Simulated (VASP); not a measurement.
# LaTl (Pm-3m) in VASP: notebook

One crystal, LaTl, is run at these levels: PBEsol; tasks: electric field gradients, density of states.

All numbers are computed with VASP 6.6.1; they aren't measurements. Logs are shortened: lines on timing, memory, paths and dates and some standing lists are left out, and cuts for length are marked.

## (1) Starting point

Symmetry: Pm-3m, No. 221, cubic system. The conventional cell has a = 3.936 Å, b = 3.936 Å, c = 3.936 Å, α = 90.00°, β = 90.00°, γ = 90.00°. La (site symmetry m-3m) has 8 Tl at 3.41 Å as nearest neighbours. Around Tl (site symmetry m-3m) lie 8 La at 3.41 Å.

## (2) Electric field gradients, PBEsol (volume scaled by 1.04, PAW files)

The input, INCAR:

```
SYSTEM = LaTl
ALGO = Normal
EDIFF = 1E-8
ENCUT = 520
GGA = PS
ISIF = 2
ISMEAR = -1
LASPH = .True.
LCHARG = .False.
LEFG = .True.
LREAL = .False.
LWAVE = .False.
NBANDS = 19
NELM = 100
PREC = Accurate
SIGMA = 0.05
```

The input, KPOINTS:

```
k-points
0
Gamma
  10 10 10
  0 0 0
```

The input, POSCAR:

```
LaTl
1.0
    3.9877954134      0.0000000000      0.0000000000
    0.0000000000      3.9877954134      0.0000000000
    0.0000000000      0.0000000000      3.9877954134
La Tl
1 1
Direct
    0.0000000000      0.0000000000      0.0000000000
    0.5000000000      0.5000000000      0.5000000000
```

Potentials or basis: VASP PAW PBE potentials, release 64 (La, Tl_d).

On the command line:

```sh
cat potpaw_PBE.64/La/POTCAR potpaw_PBE.64/Tl_d/POTCAR > POTCAR
mpirun -np 1 vasp_std > vasp.out
```

OUTCAR:

```text
SYSTEM = LaTl
   EDIFF = 1E-8
   ENCUT = 520
   GGA = PS
   ISIF = 2
   ISMEAR = -1
   LASPH = .True.
   LREAL = .False.
   NELM = 100
   PREC = Accurate

 ion  position               nearest neighbor table
   1  0.000  0.000  0.000-   2 3.45   2 3.45   2 3.45   2 3.45   2 3.45   2 3.45   2 3.45   2 3.45

   2  0.500  0.500  0.500-   1 3.45   1 3.45   1 3.45   1 3.45   1 3.45   1 3.45   1 3.45   1 3.45

  LATTYP: Found a simple cubic cell.
 ALAT       =     3.9877954134

  Lattice vectors:

 A1 = (   3.9877954134,   0.0000000000,   0.0000000000)
 A2 = (   0.0000000000,   3.9877954134,   0.0000000000)
 A3 = (   0.0000000000,   0.0000000000,   3.9877954134)

Analysis of symmetry for initial positions (statically):
=====================================================================
 Subroutine PRICEL returns:
 Original cell was already a primitive cell.

 Routine SETGRP: Setting up the symmetry group for a
 simple cubic supercell.

 Subroutine GETGRP returns: Found 48 space group operations
 (whereof 48 operations were pure point group operations)
 out of a pool of 48 trial point group operations.

The static configuration has the point symmetry O_h .

Analysis of symmetry for dynamics (positions and initial velocities):
=====================================================================
 Subroutine PRICEL returns:
 Original cell was already a primitive cell.

 Routine SETGRP: Setting up the symmetry group for a
 simple cubic supercell.

 Subroutine GETGRP returns: Found 48 space group operations
 (whereof 48 operations were pure point group operations)
 out of a pool of 48 trial point group operations.

The dynamic configuration has the point symmetry O_h .

 Subroutine INISYM returns: Found 48 space group operations
 (whereof 48 operations are pure point group operations),
 and found     1 'primitive' translations

----------------------------------------------------------------------------------------

                                     Primitive cell

  volume of cell :      63.4160

  direct lattice vectors                    reciprocal lattice vectors
     3.987795413  0.000000000  0.000000000     0.250765121  0.000000000  0.000000000
     0.000000000  3.987795413  0.000000000     0.000000000  0.250765121  0.000000000
[... 115 lines left out ...]
   LRPA    =     F    only Hartree local field effects (RPA)
 non-spin polarized calculation
  energy-cutoff  :      520.00
  volume of cell :       63.42
 maximum number of plane-waves:      1743
 NGX is ok and might be reduce to    30
   NGX = 15   NGY = 15   NGZ = 15

 number of electron      24.0000005 magnetization

 Free energy of the ion-electron system (eV)
  ---------------------------------------------------
  ext. energy  EPLUGINS =         0.00000000
  ---------------------------------------------------
  free energy    TOTEN  =        -8.88647567 eV

  energy without entropy =       -8.87398421  energy(sigma->0) =       -8.88022994

 E-fermi :   7.5316     XC(G=0): -10.1462

 val. band max:        7.5299133048   @ k =   0.4000   0.2000   0.0000
 cond. band min:       7.5503167318   @ k =   0.4000   0.1000   0.1000
 fundamental gap:      0.0204034270
 Fermi energy:         7.5316408314

 k-point     1 :       0.0000    0.0000    0.0000
  band No.  band energies     occupation
      1     -25.5087      2.00000
      2      -8.9969      2.00000
      3      -8.9969      2.00000
      4      -8.9969      2.00000
      5      -3.7801      2.00000
      6      -3.7801      2.00000
[... 505 lines left out ...]
      6      -3.6783      2.00000
[... 11 lines left out ...]
     18       9.2577      0.00000
     19       9.3570      0.00000

 [... further k-points ...]
[... 5 lines left out ...]
  --------------------------------------------------------------------------------------
  -------------------------------------------------------------------------------------
  Total       -1.0234027     -1.0234027     -1.0234027      0.0000000     -0.0000000      0.0000000
  in kB      -25.8558320    -25.8558320    -25.8558320      0.0000000     -0.0000000      0.0000000
  external PRESSURE =     -25.8558320 kB  Pullay stress =       0.0000000 kB

 VOLUME and BASIS-vectors are now :
 -----------------------------------------------------------------------------
  energy-cutoff  :      520.00
  volume of cell :       63.42
      direct lattice vectors                 reciprocal lattice vectors
     3.987795413  0.000000000  0.000000000     0.250765121  0.000000000  0.000000000
     0.000000000  3.987795413  0.000000000     0.000000000  0.250765121  0.000000000
     0.000000000  0.000000000  3.987795413     0.000000000  0.000000000  0.250765121

 POSITION                                       TOTAL-FORCE (eV/Angst)
 -----------------------------------------------------------------------------------
      0.00000      0.00000      0.00000         0.000000      0.000000      0.000000
      1.99390      1.99390      1.99390         0.000000      0.000000      0.000000
 -----------------------------------------------------------------------------------
    total drift:                                0.000000      0.000000      0.000000

  FREE ENERGIE OF THE ION-ELECTRON SYSTEM (eV)
  ---------------------------------------------------
  free  energy   TOTEN  =        -8.8864756697 eV

  energy  without entropy=       -8.8739842065  energy(sigma->0) =       -8.88022994

 Electric field gradients (V/A^2)
---------------------------------------------------------------------
 ion       V_xx      V_yy      V_zz      V_xy      V_xz      V_yz
---------------------------------------------------------------------
   1       0.000     0.000     0.000     0.000    -0.000    -0.000
   2      -0.000    -0.000    -0.000     0.000     0.000    -0.000
---------------------------------------------------------------------

 Electric field gradients after diagonalization (V/A^2)
 (convention: |V_zz| > |V_xx| > |V_yy|)
----------------------------------------------------------------------
 ion       V_xx      V_yy      V_zz     asymmetry (V_yy - V_xx)/ V_zz
----------------------------------------------------------------------
   1       0.000     0.000     0.000      -0.015
   2      -0.000    -0.000    -0.000      -0.066
----------------------------------------------------------------------

           NMR quadrupolar parameters

 Cq : quadrupolar parameter    Cq=e*Q*V_zz/h
 eta: asymmetry parameters     (V_yy - V_xx)/ V_zz
 Q  : nuclear electric quadrupole moment in mb (millibarn)
----------------------------------------------------------------------
 ion       Cq(MHz)       eta       Q (mb)
----------------------------------------------------------------------
   1       0.000      -0.015       1.000
   2      -0.000      -0.066       1.000
----------------------------------------------------------------------
```

stdout:

```text
POSCAR found type information on POSCAR LaTl
 POSCAR found :  2 types and       2 ions
 scaLAPACK will be used
 -----------------------------------------------------------------------------
|                                                                             |
|                                                                             |
|     You enforced a specific xc type in the INCAR file but a different       |
|     I HOPE YOU KNOW WHAT YOU ARE DOING!                                     |
|                                                                             |
 -----------------------------------------------------------------------------

 LDA part: xc-table for (Slater+PW92), standard interpolation
 POSCAR, INCAR and KPOINTS ok, starting setup
 FFT: planning ... GRIDC
 FFT: planning ... GRID_SOFT
 FFT: planning ... GRID
 WAVECAR not read
 entering main loop
ion   1

ion   2
```

It took 79 s on 1 thread of Intel Xeon Platinum 8375C at 2.90GHz (Ice Lake), shared host; peak memory 0.24 GiB.

What came out:

| Item | Value |
| --- | --- |
| Free energy | -8.8865 eV |
| Pressure | -2.6 GPa |
| Band gap on the k mesh | none (metal or under the smearing width) |

Electric field gradients, principal values (V/Å²):
| atom | Vxx | Vyy | Vzz |
| --- | --- | --- | --- |
| 1 La | 0.000 | 0.000 | 0.000 |
| 2 Tl | 0.000 | 0.000 | 0.000 |

Caveat: the PAW data sets were made with another functional, which shifts forces and pressure a little.

## (3) Electric field gradients, PBEsol

The input, INCAR:

```
SYSTEM = LaTl
PREC = Accurate
ENCUT = 520
EDIFF = 1E-8
ISMEAR = -1
SIGMA = 0.05
LREAL = .FALSE.
LASPH = .TRUE.
NELM = 80
ALGO = Normal
ISIF = 2
LWAVE = .FALSE.
LCHARG = .FALSE.
GGA = PS
LEFG = .TRUE.
NBANDS = 19
```

The input, KPOINTS:

```
regular mesh
0
G
  10 10 10
  0 0 0
```

The input, POSCAR:

```
LaTl
1.0
    3.9360000000      0.0000000000      0.0000000000
    0.0000000000      3.9360000000      0.0000000000
    0.0000000000      0.0000000000      3.9360000000
La Tl
1 1
Direct
    0.0000000000      0.0000000000      0.0000000000
    0.5000000000      0.5000000000      0.5000000000
```

Potentials or basis: VASP PAW PBE potentials, release 64 (La, Tl_d).

On the command line:

```sh
cat potpaw_PBE.64/La/POTCAR potpaw_PBE.64/Tl_d/POTCAR > POTCAR
mpirun -np 1 vasp_std > vasp.out
```

OUTCAR:

```text
SYSTEM = LaTl
   PREC = Accurate
   ENCUT = 520
   EDIFF = 1E-8
   ISMEAR = -1
   LREAL = .FALSE.
   LASPH = .TRUE.
   NELM = 80
   ISIF = 2
   GGA = PS

 ion  position               nearest neighbor table
   1  0.000  0.000  0.000-   2 3.41   2 3.41   2 3.41   2 3.41   2 3.41   2 3.41   2 3.41   2 3.41

   2  0.500  0.500  0.500-   1 3.41   1 3.41   1 3.41   1 3.41   1 3.41   1 3.41   1 3.41   1 3.41

  LATTYP: Found a simple cubic cell.
 ALAT       =     3.9360000000

  Lattice vectors:

 A1 = (   3.9360000000,   0.0000000000,   0.0000000000)
 A2 = (   0.0000000000,   3.9360000000,   0.0000000000)
 A3 = (   0.0000000000,   0.0000000000,   3.9360000000)

Analysis of symmetry for initial positions (statically):
=====================================================================
 Subroutine PRICEL returns:
 Original cell was already a primitive cell.

 Routine SETGRP: Setting up the symmetry group for a
 simple cubic supercell.

 Subroutine GETGRP returns: Found 48 space group operations
[... 718 lines left out ...]
     3.936000000  0.000000000  0.000000000     0.254065041  0.000000000  0.000000000
     0.000000000  3.936000000  0.000000000     0.000000000  0.254065041  0.000000000
     0.000000000  0.000000000  3.936000000     0.000000000  0.000000000  0.254065041

 POSITION                                       TOTAL-FORCE (eV/Angst)
 -----------------------------------------------------------------------------------
      0.00000      0.00000      0.00000         0.000000      0.000000      0.000000
      1.96800      1.96800      1.96800         0.000000      0.000000      0.000000
 -----------------------------------------------------------------------------------
    total drift:                                0.000000      0.000000      0.000000

  FREE ENERGIE OF THE ION-ELECTRON SYSTEM (eV)
  ---------------------------------------------------
  free  energy   TOTEN  =        -8.9115701672 eV

  energy  without entropy=       -8.8988654959  energy(sigma->0) =       -8.90521783

 Electric field gradients (V/A^2)
---------------------------------------------------------------------
 ion       V_xx      V_yy      V_zz      V_xy      V_xz      V_yz
---------------------------------------------------------------------
   1       0.000    -0.000     0.000     0.000    -0.000    -0.000
   2      -0.000    -0.000     0.000    -0.000    -0.000     0.000
---------------------------------------------------------------------

 Electric field gradients after diagonalization (V/A^2)
 (convention: |V_zz| > |V_xx| > |V_yy|)
----------------------------------------------------------------------
 ion       V_xx      V_yy      V_zz     asymmetry (V_yy - V_xx)/ V_zz
----------------------------------------------------------------------
   1      -0.000     0.000     0.000       0.771
   2      -0.000     0.000    -0.000      -0.379
----------------------------------------------------------------------

           NMR quadrupolar parameters

 Cq : quadrupolar parameter    Cq=e*Q*V_zz/h
 eta: asymmetry parameters     (V_yy - V_xx)/ V_zz
 Q  : nuclear electric quadrupole moment in mb (millibarn)
----------------------------------------------------------------------
 ion       Cq(MHz)       eta       Q (mb)
----------------------------------------------------------------------
   1       0.000       0.771       1.000
   2      -0.000      -0.379       1.000
----------------------------------------------------------------------
```

stdout:

```text
POSCAR found type information on POSCAR LaTl
 POSCAR found :  2 types and       2 ions
 scaLAPACK will be used
 -----------------------------------------------------------------------------
|                                                                             |
|                                                                             |
|     You enforced a specific xc type in the INCAR file but a different       |
|     I HOPE YOU KNOW WHAT YOU ARE DOING!                                     |
|                                                                             |
 -----------------------------------------------------------------------------

 LDA part: xc-table for (Slater+PW92), standard interpolation
 POSCAR, INCAR and KPOINTS ok, starting setup
 FFT: planning ... GRIDC
 FFT: planning ... GRID_SOFT
 FFT: planning ... GRID
 WAVECAR not read
 entering main loop
ion   1

ion   2
```

Run time: 62 s. Hardware: 1 thread of Intel Xeon 6975P-C, shared host; peak memory 0.23 GiB.

What came out:

| Property | Result |
| --- | --- |
| Free energy | -8.9116 eV |
| Pressure | -0.7 GPa |
| Band gap on the k mesh | none (metal or under the smearing width) |

Levels at points of the mesh, in eV from the Fermi level:
| k point | band 8 | band 9 | band 10 | band 11 | band 12 | band 13 | band 14 | band 15 | band 16 | band 17 |
| --- | --- | --- | --- | --- | --- | --- | --- | --- | --- | --- |
| (0.00, 0.00, 0.00) | -11.21 | -11.21 | -8.00 | -0.28 | -0.28 | 1.48 | 1.48 | 1.48 | 1.78 | 1.78 |
| (0.50, 0.00, 0.00) | -11.19 | -11.13 | -6.05 | -3.13 | -0.05 | 0.56 | 0.56 | 1.60 | 1.71 | 1.86 |
| (0.50, 0.50, 0.00) | -11.26 | -11.03 | -6.31 | -0.43 | -0.43 | 0.23 | 1.53 | 1.73 | 1.73 | 2.07 |
| (0.50, 0.50, 0.50) | -11.03 | -11.03 | -4.71 | -2.44 | -2.44 | -2.44 | 1.80 | 1.80 | 1.80 | 2.03 |

Electric field gradients, principal values (V/Å²):
```tsv
atom	Vxx	Vyy	Vzz
1 La	0.000	0.000	0.000
2 Tl	0.000	0.000	0.000
```

Caveat: the PAW data sets were made with another functional, which shifts forces and pressure a little. Spin-orbit coupling is left out, which matters for the levels of La, Tl.

[end of part 1 of 2]
